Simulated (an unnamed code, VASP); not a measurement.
# BiClO in two plane-wave programs

Wanted: the spread between two codes on one cell, functional and k mesh. The cell is taken from a series of runs on this material, whose earlier steps may have relaxed, scaled, displaced or heated it; both programs get it as it stands.

Calculated with the unnamed code; plane waves, with VASP 6.6.1 beside it; PBE0.

## (1) The structure

Symmetry: P4/nmm, No. 129, tetragonal system. The conventional cell has a = 3.886 Å, b = 3.886 Å, c = 7.349 Å, α = 90.00°, β = 90.00°, γ = 90.00°. Bi has 4 O at 2.32 Å and 4 Cl at 3.05 Å nearest. Cl has 4 Bi at 3.05 Å nearest. O has 4 Bi at 2.32 Å nearest. Farther neighbours and most contacts between anions are not listed.

## (2) the unnamed code: single point, PBE0

The unnamed code runs on its default PAW (the set named soft_2) files.

With cell and atoms fixed, the geometry can't cause a difference; cores, projectors, grids and the points listed under the comparison can.

Contents of input.yaml:

```yaml
crystal:
  lattice:
    - [3.88551, 0.0, 0.0]
    - [0.0, 3.88551, 0.0]
    - [0.0, 0.0, 7.3489]
  atoms:
    - { symbol: Bi, position: [0.5, 0.0, 0.3286074737] }
    - { symbol: Bi, position: [0.0, 0.5, 0.6713925263] }
    - { symbol: Cl, position: [0.0, 0.5, 0.1494397361] }
    - { symbol: Cl, position: [0.5, 0.0, 0.8505602639] }
    - { symbol: O, position: [0.0, 0.0, 0.5] }
    - { symbol: O, position: [0.5, 0.5, 0.5] }
kpoints:
  mp_grid: { grid: [4, 4, 4] }
  band_path:
    path:
      - [0.0, 0.0, 0.0]
      - [0.0, 0.5, 0.0]
      - [0.5, 0.5, 0.0]
      - [0.0, 0.0, 0.5]
      - [0.0, 0.5, 0.5]
      - [0.5, 0.5, 0.5]
      - [0.0, 0.4, 0.5]
    npoints: 1
hamiltonian:
  xc: pbe0
scf:
  occupations: { method: gaussian, width: 0.02 }
  n_extra_bands: 7
output:
  eigenvalues: true
  populations: true
```

The run is started by

```sh
dft run input.yaml --threads 4 --pin off --max-ram 16384MiB --backend cpu --events-out ev --progress --plain --runs-dir out
```

Numbers of over 12 decimals in the logs are rounded to 6 here.

The program printed:

```text
scf.n_extra_bands = 7 over 28 filled bands (N_el = 56.0): the run solves 35 bands
Engine: dft, aarch64-unknown-linux-gnu
Pseudopotentials: kind: paw
Pseudopotential: Bi, paw, valence charge 15, recommended cutoff 420 eV (normal), Bi.paw
Pseudopotential: Cl, paw, valence charge 7, recommended cutoff 420 eV (normal), Cl.paw
Pseudopotential: O, paw, valence charge 6, recommended cutoff 420 eV (normal), O.paw
Functional definition: PBE0
  parameter a = 0.25
  parameter kappa = 0.804
  parameter beta = 0.066725
  exchange = (1 - a)*pbe_x(kappa = kappa, mu = beta*pi^2/3) + a*exact_x
  correlation = pbe_c(beta = beta)
Crystal: 6 atoms, lattice volume = 110.948 Å³
Basis set: ecut = 420 eV, 2177 PW (Γ)
Bands: 35, of which v1, the nominal top of the filled ones, is band 28 counted from 1 (27 counted from 0)
Symmetry: 16 space group operations
Space group: P4/nmm (ITA 129), of the structure as read, at distance tolerance 4.8e-5 Å
k-points: 18 of 64
Non-local potential: Bi, projectors of the file, l = 0: 2, l = 1: 2, l = 2: 2, l = 3: 2
Non-local potential: Cl, projectors of the file, l = 0: 2, l = 1: 2, l = 2: 2
Non-local potential: O, projectors of the file, l = 0: 2, l = 1: 2, l = 2: 1
PAW form: soft (Blöchl's): semilocal exchange-correlation on the pseudo side does not see the compensation charge
PAW frozen core: Bi, regenerated for the run's functional, and the local potential with it (the file was generated under x = pbe(κ = 0.804, μ = 0.219515), c = pbe(β = 0.066725))
PAW frozen core: Cl, regenerated for the run's functional, and the local potential with it (the file was generated under x = pbe(κ = 0.804, μ = 0.219515), c = pbe(β = 0.066725))
PAW frozen core: O, regenerated for the run's functional, and the local potential with it (the file was generated under x = pbe(κ = 0.804, μ = 0.219515), c = pbe(β = 0.066725))
PAW one-centre angular grid: Bi, 590 points (default); XC on 64 Gauss nodes
PAW one-centre angular grid: Cl, 110 points (default); XC on 64 Gauss nodes
PAW one-centre angular grid: O, 110 points (default); XC on 64 Gauss nodes
Initial density: superposition of atomic densities (neutral atoms: chi_scale 0, normalization atom), corrected by the library's trained network
Initial wavefunctions: pseudopotential atomic-orbital guess
Functional: x = pbe(κ = 0.804, μ = 0.219515), c = pbe(β = 0.066725), warm-up for x = 0.75 pbe(κ = 0.804, μ = 0.219515) + 0.25 exact, c = pbe(β = 0.066725)
SCF iter   1: F=—  HF=-28089.401791 eV  |F-HF|=—  |Δ(HF+E_count)|=         —  Δρ=1.57e-3  dr2=2.37e-3  ethr=1.77e-3  ⟨swp⟩=13.2  Hψ=2781  notcnv=0
preconditioner: auto → none  [insulator: Δε(μ)=2.689 eV  Ē_g=17.352 eV  σ=0.020 eV  W_gap=1.00  n_scr=28 (ndim 8)  ℏωp=26.4 eV  f_vac=0.008  D(μ)=0.00/eV (n_scr^D=0)]
SCF iter   2: F=-28089.405003 eV  HF=-28089.404899 eV  |F-HF|=1.04e-4  |Δ(HF+E_count)|=   3.11e-3  Δρ=7.18e-4  dr2=4.66e-4  ethr=4.23e-6  ⟨swp⟩=5.9  Hψ=2327  notcnv=0  defer=18
SCF 1 stopped early in 2 iterations: F = -28089.405003 eV  dr2 = 4.66e-4
  greatest PAW one-centre occupation: 0.991 electrons in one spin orbital (limit 2), on the Bi atom at site 1 (counted from 0), in its partial waves of l = 2
Initial density: handed on by an earlier stage of this run
Initial wavefunctions: those handed on with the density
Functional: x = 0.75 pbe(κ = 0.804, μ = 0.219515) + 0.25 exact, c = pbe(β = 0.066725)
Frozen-core exchange: fock
SCF iter   1: F=—  HF=-28091.853555 eV  |F-HF|=—  |Δ(HF+E_count)|=         —  Δρ=7.41e-3  dr2=6.87e-2  ethr=8.33e-6  ⟨swp⟩=6.6  Hψ=2875  notcnv=0
preconditioner: auto → none  [insulator: Δε(μ)=4.368 eV  Ē_g=20.272 eV  σ=0.020 eV  W_gap=1.00  n_scr=28 (ndim 8)  ℏωp=26.4 eV  f_vac=0.009  D(μ)=0.00/eV (n_scr^D=0)]
SCF iter   2: F=—  HF=-28091.838229 eV  |F-HF|=—  |Δ(HF+E_count)|=   1.53e-2  Δρ=5.76e-3  dr2=3.09e-2  ethr=8.33e-6  ⟨swp⟩=4.5  Hψ=1980  notcnv=0  defer=2
SCF iter   3: F=—  HF=-28091.833736 eV  |F-HF|=—  |Δ(HF+E_count)|=   4.49e-3  Δρ=2.26e-3  dr2=1.42e-2  ethr=8.33e-6  ⟨swp⟩=4.2  Hψ=2049  notcnv=0
SCF iter   4: F=—  HF=-28091.859485 eV  |F-HF|=—  |Δ(HF+E_count)|=   2.57e-2  Δρ=2.27e-3  dr2=7.26e-3  ethr=8.33e-6  ⟨swp⟩=4.0  Hψ=1886  notcnv=0  defer=1
SCF iter   5: F=—  HF=-28091.857750 eV  |F-HF|=—  |Δ(HF+E_count)|=   1.73e-3  Δρ=9.25e-4  dr2=1.28e-3  ethr=8.33e-6  ⟨swp⟩=2.7  Hψ=1228  notcnv=0
SCF iter   6: F=—  HF=-28091.858184 eV  |F-HF|=—  |Δ(HF+E_count)|=   4.34e-4  Δρ=3.33e-4  dr2=2.70e-4  ethr=2.03e-6  ⟨swp⟩=3.4  Hψ=1501  notcnv=0  defer=3
iter 7 solved again at ethr=4.91e-9 eV; its pass at ethr=3.64e-7 eV (dr2=2.75e-6 eV) is discarded
SCF iter   7: F=-28091.858126 eV  HF=-28091.858128 eV  |F-HF|=2.03e-6  |Δ(HF+E_count)|=   5.60e-5  Δρ=6.00e-5  dr2=1.62e-5  ethr=4.91e-9  ⟨swp⟩=4.0  Hψ=3205  notcnv=0
SCF 2 stopped early in 7 iterations: F = -28091.858126 eV  dr2 = 1.62e-5
hybrid outer 1: dexx = +2.991e-2 eV, tail = 9.73e-5 eV
Frozen-core exchange: fock
SCF iter   1: F=—  HF=-28091.857635 eV  |F-HF|=—  |Δ(HF+E_count)|=         —  Δρ=2.16e-4  dr2=5.78e-5  ethr=8.69e-7  ⟨swp⟩=4.6  Hψ=1360  notcnv=0
preconditioner: auto → none  [insulator: Δε(μ)=4.368 eV  Ē_g=20.294 eV  σ=0.020 eV  W_gap=1.00  n_scr=28 (ndim 8)  ℏωp=26.4 eV  f_vac=0.010  D(μ)=0.00/eV (n_scr^D=0)]
iter 2 solved again at ethr=6.38e-10 eV; its pass at ethr=9.86e-8 eV (dr2=3.57e-7 eV) is discarded
SCF iter   2: F=—  HF=-28091.857623 eV  |F-HF|=—  |Δ(HF+E_count)|=   1.23e-5  Δρ=2.26e-5  dr2=7.97e-7  ethr=6.38e-10  ⟨swp⟩=4.0  Hψ=3216  notcnv=0
eigensolver tolerance schedule: the retry pair's looser diagonalisation over-reported the residual by 0.14 of it (diagonalisation noise at 0.14 of the residual, at the tolerance the schedule requests for it); recorded, not acted on — ethr = c·dr2/N_el stays at c = 1.0e-1
SCF iter   3: F=—  HF=-28091.857625 eV  |F-HF|=—  |Δ(HF+E_count)|=   2.33e-6  Δρ=2.46e-5  dr2=8.15e-7  ethr=5.59e-10  ⟨swp⟩=4.3  Hψ=1973  notcnv=0  defer=2
SCF iter   4: F=-28091.857625 eV  HF=-28091.857625 eV  |F-HF|=7.05e-9  |Δ(HF+E_count)|=   1.72e-7  Δρ=3.32e-6  dr2=1.34e-8  ethr=5.59e-10  ⟨swp⟩=3.2  Hψ=1381  notcnv=0
SCF 3 converged in 4 iterations: F = -28091.857625 eV  dr2 = 1.34e-8
hybrid outer 2: dexx = +2.330e-6 eV, tail = 5.50e-8 eV, Δε = 4.37e-3 eV (about 1.36e-4 eV left of the loop's levels)
NSCF: frozen V_eff on 7 k-points
hybrid SCF converged: 2 outer / 11 inner (+2 warm-up), last move |dexx| = 2.33e-6 eV, tail = 5.50e-8 eV
Stability not checked: this state was not tested for a lower state beside it, because the functional holds exact exchange (a hybrid, or Hartree-Fock), whose exchange loop this test does not read (fock_operator; see scf.lower_state_search)
Free energy (F): -28091.857625 eV
Frozen-core exchange: fock
Harris-Foulkes:  -28091.857625 eV  (|F-HF|=7.05e-9)
Internal energy: -28091.857625 eV  (E = F + TS)
E sigma→0 (E₀):  -28091.857625 eV
Fermi energy:    8.953321 eV
--- Per-component energies (eV) ---
  E_band       = -315.507899
  E_kinetic    = 1274.956369
  E_local      = -4733.654463  (includes V_loc(G=0)·N_el)
  E_nonlocal   = 1283.574386
  E_hartree    = 1672.776970
  E_xc         = -514.565584
  E_vxc        = -558.762106  (∫ρ·V_xc dr)
  E_exx        = -162.412621  (= α·E_x^exact, valence–valence)
  E_paw        = -22955.813741  (= ΣΔE_a)
  E_vpaw       = -602.353406  (= ΣTr[D̂ρ^β])
  E_aug_tail   = 0.004246  (compensation charges beyond the density's cutoff)
  E_ewald      = -3956.842021
  E_core_change = 0.118834  (= ΣΔE_core)
  E_smearing   = -0.000000  (= −TS)
  E_closure    = -0.000000  (closes the sum)
  Σ components = -28091.857625   (vs F -28091.857625, Δ=0.00e0)
--- Band table (eV; the first three rows and the last of 18) ---
  k-point 0: bands = [... 24 lower, 5.4667, 5.4667, 5.6503, 5.9682, 11.7125, 12.4092, 14.1147, 14.1147, ... 3 higher]
  k-point 1: bands = [... 24 lower, 5.6344, 5.6344, 5.9241, 6.1885, 11.4179, 12.0244, 14.1262, 14.1262, ... 3 higher]
  k-point 2: bands = [... 24 lower, 5.7677, 5.7677, 6.2952, 6.3135, 11.1380, 11.6343, 14.1391, 14.1391, ... 3 higher]
  k-point 17: bands = [... 24 lower, 5.1130, 5.1130, 5.8673, 5.8673, 13.1976, 13.1976, 14.9453, 14.9453, ... 3 higher]
--- Löwdin populations: 6 sites ---
  site symbol       q [e]
     0     Bi     13.5340
     1     Bi     13.5340
     2     Cl      7.4887
     3     Cl      7.4887
     4      O      6.8556
     5      O      6.8556
  spilling = 0.004343 (of n_electrons = 56.000000)
```

Elapsed: 43 s, on 4 threads of Arm Neoverse V2, shared host; peak memory 2.4 GiB.

## (3) VASP: single point, PBE0

The same cell, functional, mesh and smearing now go to VASP, with its own data sets.

Lines of VASP's logs that name or quote its potential files are left out.

The run reads the wave functions of an earlier VASP run, which isn't shown here.

Contents of INCAR:

```
SYSTEM = BiClO
PREC = Accurate
ENCUT = 520
EDIFF = 1E-06
NELM = 100
ISMEAR = 0
SIGMA = 0.02
LREAL = .FALSE.
ALGO = Normal
LHFCALC = .TRUE.
AEXX = 0.25
GGA = PE
LASPH = .TRUE.
NBANDS = 34
PRECFOCK = Fast
LORBIT = 11
LWAVE = .FALSE.
LCHARG = .FALSE.
KPAR = 8
ISIF = 2
```

Contents of POSCAR:

```
BiClO
1.0
    3.8855100000      0.0000000000      0.0000000000
    0.0000000000      3.8855100000      0.0000000000
    0.0000000000      0.0000000000      7.3489000000
Bi Cl O
2 2 2
Direct
    0.5000000000      0.0000000000      0.3286074737
    0.0000000000      0.5000000000      0.6713925263
    0.0000000000      0.5000000000      0.1494397361
    0.5000000000      0.0000000000      0.8505602639
    0.0000000000      0.0000000000      0.5000000000
    0.5000000000      0.5000000000      0.5000000000
```

Contents of KPOINTS:

```
Automatic mesh
0
Gamma
4 4 4
0 0 0
```

The projector-augmented-wave data sets are Bi_d, Cl and O (PBE family, release 64).

The run is started by

```sh
mpirun -np 8 vasp_std
```

The program printed:

```text
[banner, memory and clock lines left out]
running    8 mpi-ranks, on    1 nodes
 distrk:  each k-point on    1 cores,    8 groups
 distr:  one band on    1 cores,    1 groups

 POSCAR found type information on POSCAR BiClO
 POSCAR found :  3 types and       6 ions
|                                                                             |
|           W    W    AA    RRRRR   N    N  II  N    N   GGGG   !!!           |
|           W    W   A  A   R    R  NN   N  II  NN   N  G    G  !!!           |
|           W    W  A    A  R    R  N N  N  II  N N  N  G       !!!           |
|           W WW W  AAAAAA  RRRRR   N  N N  II  N  N N  G  GGG   !            |
|           WW  WW  A    A  R   R   N   NN  II  N   NN  G    G                |
|           W    W  A    A  R    R  N    N  II  N    N   GGGG   !!!           |
|                                                                             |
|     For optimal performance we recommend to set                             |
|       NCORE = 2 up to number-of-cores-per-socket                            |
|     NCORE specifies how many cores store one orbital (NPAR=cpu/NCORE).      |
|     This setting can greatly improve the performance of VASP for DFT.       |
|     The default, NCORE=1 might be grossly inefficient on modern             |
|     multi-core architectures or massively parallel machines. Do your        |
|     Unfortunately you need to use the default for GW and RPA                |
|     calculations (for HF NCORE is supported but not extensively tested      |
|     yet).                                                                   |
|                                                                             |

 LDA part: xc-table for (Slater+PW92), standard interpolation
 found WAVECAR, reading the header
 POSCAR, INCAR and KPOINTS ok, starting setup
 FFT: planning ... GRIDC
 FFT: planning ... GRID_SOFT
 FFT: planning ... GRID
 reading WAVECAR
 the WAVECAR file was read successfully
 initial charge from wavefunction
 entering main loop
       N       E                     dE             d eps       ncg     rms          rms(c)
DAV:   1    -0.387870870625E+02   -0.38787E+02   -0.97193E-01  1508   0.859E+00    0.104E+00
DAV:   2    -0.388135271971E+02   -0.26440E-01   -0.13627E-01  1354   0.218E+00    0.744E-01
DAV:   3    -0.388098628261E+02    0.36644E-02   -0.14623E-02  1838   0.941E-01    0.456E-01
DAV:   4    -0.388090546800E+02    0.80815E-03   -0.21223E-03  1434   0.318E-01    0.273E-01
DAV:   5    -0.388086765592E+02    0.37812E-03   -0.10898E-03  1390   0.218E-01    0.149E-01
DAV:   6    -0.388086204936E+02    0.56066E-04   -0.17557E-04  1644   0.846E-02    0.948E-02
DAV:   7    -0.388085801073E+02    0.40386E-04   -0.27712E-05  1462   0.534E-02    0.548E-02
DAV:   8    -0.388085752607E+02    0.48466E-05   -0.27398E-05  1470   0.337E-02    0.300E-02
DAV:   9    -0.388085741777E+02    0.10831E-05   -0.29109E-06  1114   0.159E-02    0.171E-02
DAV:  10    -0.388085744884E+02   -0.31075E-06   -0.25346E-06   960   0.122E-02
   1 F= -.38808574E+02 E0= -.38808574E+02  d E =-.116417E-15
```

Hardware: 8 MPI ranks of Intel Xeon 6975P-C (Granite Rapids), shared host.

Parts of OUTCAR (step 3):

```text
ion  position               nearest neighbor table
   1  0.500  0.000  0.329-   5 2.32   6 2.32   6 2.32   5 2.32   3 3.05   3 3.05   3 3.05   3 3.05
                             2 3.73   2 3.73   2 3.73   2 3.73
   2  0.000  0.500  0.671-   5 2.32   6 2.32   5 2.32   6 2.32   4 3.05   4 3.05   4 3.05   4 3.05
                             1 3.73   1 3.73   1 3.73   1 3.73
   3  0.000  0.500  0.149-   1 3.05   1 3.05   1 3.05   1 3.05
   4  0.500  0.000  0.851-   2 3.05   2 3.05   2 3.05   2 3.05
   5  0.000  0.000  0.500-   1 2.32   2 2.32   2 2.32   1 2.32
   6  0.500  0.500  0.500-   1 2.32   2 2.32   1 2.32   2 2.32

  LATTYP: Found a simple tetragonal cell.
 ALAT       =     3.8855100000
 C/A-ratio  =     1.8913604649

 Subroutine GETGRP returns: Found 16 space group operations
 (whereof  8 operations were pure point group operations)

The static configuration has the point symmetry D_2d.
 The point group associated with its full space group is D_4h.

 Found     18 irreducible k-points:

   k-points           NKPTS =     18   k-points in BZ     NKDIM =     64   number of bands    NBANDS=     34

   dimension x,y,z NGX =    30 NGY =   30 NGZ =   56
   dimension x,y,z NGXF=    60 NGYF=   60 NGZF=  112

   ENCUT  =  520.0 eV  38.22 Ry    6.18 a.u.   7.22  7.22 13.66*2*pi/ulx,y,z

   NELECT =      56.0000    total number of electrons

 k-points in reciprocal lattice and weights: Automatic mesh
   0.00000000  0.00000000  0.00000000       0.016
   0.25000000  0.00000000  0.00000000       0.062
   0.50000000  0.00000000  0.00000000       0.031
   0.25000000  0.25000000  0.00000000       0.062
   0.50000000  0.25000000  0.00000000       0.062
   0.50000000  0.50000000  0.00000000       0.016
   0.00000000  0.00000000  0.25000000       0.031
   0.25000000  0.00000000  0.25000000       0.125
   0.50000000  0.00000000  0.25000000       0.062
[...]
0.50000000  0.25000000  0.50000000       0.062
   0.50000000  0.50000000  0.50000000       0.016

  exchange ACFDT corr.  =         0.00000000  see jH, gK, PRB 81, 115126

 average (electrostatic) potential at core
       1 -98.8061       2 -98.8061       3 -84.6257       4 -84.6257       5 -62.5295
       6 -62.5295

 E-fermi :   3.7397

 k-point     1 :       0.0000    0.0000    0.0000
  band No.  band energies     occupation
    ...
     24       1.9481      2.00000
     25       2.3363      2.00000
     26       2.3363      2.00000
     27       2.5223      2.00000
     28       2.8351      2.00000
     29       8.5895      0.00000
     30       9.2821      0.00000
     31      11.0005      0.00000
     32      11.0005      0.00000
     33      12.8386      0.00000
    ...

 k-point     2 :       0.2500    0.0000    0.0000
  band No.  band energies     occupation
    ...
     24       2.1108      2.00000
     25       2.3646      2.00000
     26       2.9141      2.00000
     27       3.2789      2.00000
     28       3.3018      2.00000
     29       9.8904      0.00000
     30      10.2969      0.00000
     31      10.4571      0.00000
     32      10.6489      0.00000
     33      11.3257      0.00000
    ...

 k-point     3 :       0.5000    0.0000    0.0000
  band No.  band energies     occupation
    ...
     24       2.3832      2.00000
     25       2.5002      2.00000
     26       2.5002      2.00000
     27       3.6311      2.00000
     28       3.6311      2.00000
     29      10.1362      0.00000
     30      10.1362      0.00000
     31      10.8188      0.00000
     32      10.8188      0.00000
     33      11.6078      0.00000
    ...

  Total        0.2327930      0.2327930      0.4324877      0.0000000      0.0000000     -0.0000000
  in kB        3.3617249      3.3617249      6.2454823      0.0000000      0.0000000     -0.0000000
  external PRESSURE =       4.3229774 kB  Pullay stress =       0.0000000 kB

  energy-cutoff  :      520.00
  volume of cell :      110.95
      direct lattice vectors                 reciprocal lattice vectors
     3.885510000  0.000000000  0.000000000     0.257366472  0.000000000  0.000000000
     0.000000000  3.885510000  0.000000000     0.000000000  0.257366472  0.000000000
     0.000000000  0.000000000  7.348900000     0.000000000  0.000000000  0.136074787

 POSITION                                       TOTAL-FORCE (eV/Angst)
 -----------------------------------------------------------------------------------
      1.94276      0.00000      2.41490         0.000000      0.000000      0.282513
      0.00000      1.94276      4.93400        -0.000000      0.000000     -0.282513
      0.00000      1.94276      1.09822         0.000000      0.000000     -0.007161
      1.94276      0.00000      6.25068         0.000000     -0.000000      0.007161
      0.00000      0.00000      3.67445        -0.000000      0.000000      0.000000
      1.94276      1.94276      3.67445         0.000000      0.000000      0.000000
 -----------------------------------------------------------------------------------
    total drift:                               -0.000006     -0.000006     -0.000000

  FREE ENERGIE OF THE ION-ELECTRON SYSTEM (eV)
  ---------------------------------------------------
  free  energy   TOTEN  =       -38.8085744884 eV

  energy  without entropy=      -38.8085744884  energy(sigma->0) =      -38.80857449

 total charge
# of ion       s       p       d       tot
------------------------------------------
    1        1.706   0.778  10.019  12.502
    2        1.706   0.778  10.019  12.502
    3        1.594   3.555   0.000   5.149
    4        1.594   3.555   0.000   5.149
    5        1.578   3.457   0.000   5.035
    6        1.578   3.457   0.000   5.035
--------------------------------------------------
tot          9.756  15.580  20.037  45.373

[... 3 further parts left out ...]
```

The run ends at a pressure of 0.43 GPa, with forces up to 0.28 eV/Å.

## (4) Side by side

Known differences besides the potentials themselves: exact exchange at q = 0 is treated differently, which shows on coarse meshes; VASP keeps PBE cores, the unnamed code makes them for the functional; the cutoff is 420 eV in the unnamed code and 520 eV in VASP; VASP takes a coarser grid for exact exchange (PRECFOCK = Fast). Total energies have different zeros and are not compared.

The two programs side by side:

| quantity | unnamed code | VASP | difference |
| --- | --- | --- | --- |
| gap on the k mesh (eV) | 4.369 | 4.388 | -0.018 |

A gap on the mesh is an upper bound, since the band edges may lie between its points; neither run holds spin-orbit coupling, which can move the band edges of a compound of Bi.

## (5) Results

| Quantity | Value |
| --- | --- |
| difference in gap on the k mesh (single point, PBE0) | -0.018 eV |

The difference in gap on the k mesh is -0.018 eV (single point, PBE0), within the 0.08 eV picked in this series as the mark of a large difference. How closely two codes agree says nothing of how well the functional describes the real material.

[Lines on the potential files, build, host, timing and source positions are cut from VASP's logs without a mark.]

[Logs are printed without paths, hosts, clocks, repeated set-up lines and the standing remarks that a program may print on its own settings, such as how far it seeks lower states.]

[Hosts, paths, dates, database ids (printed as entryN), source tags and the programs' standing remarks are cut or masked in the printed files.]

[VASP runs that did not converge can be left out without a line of their own.]
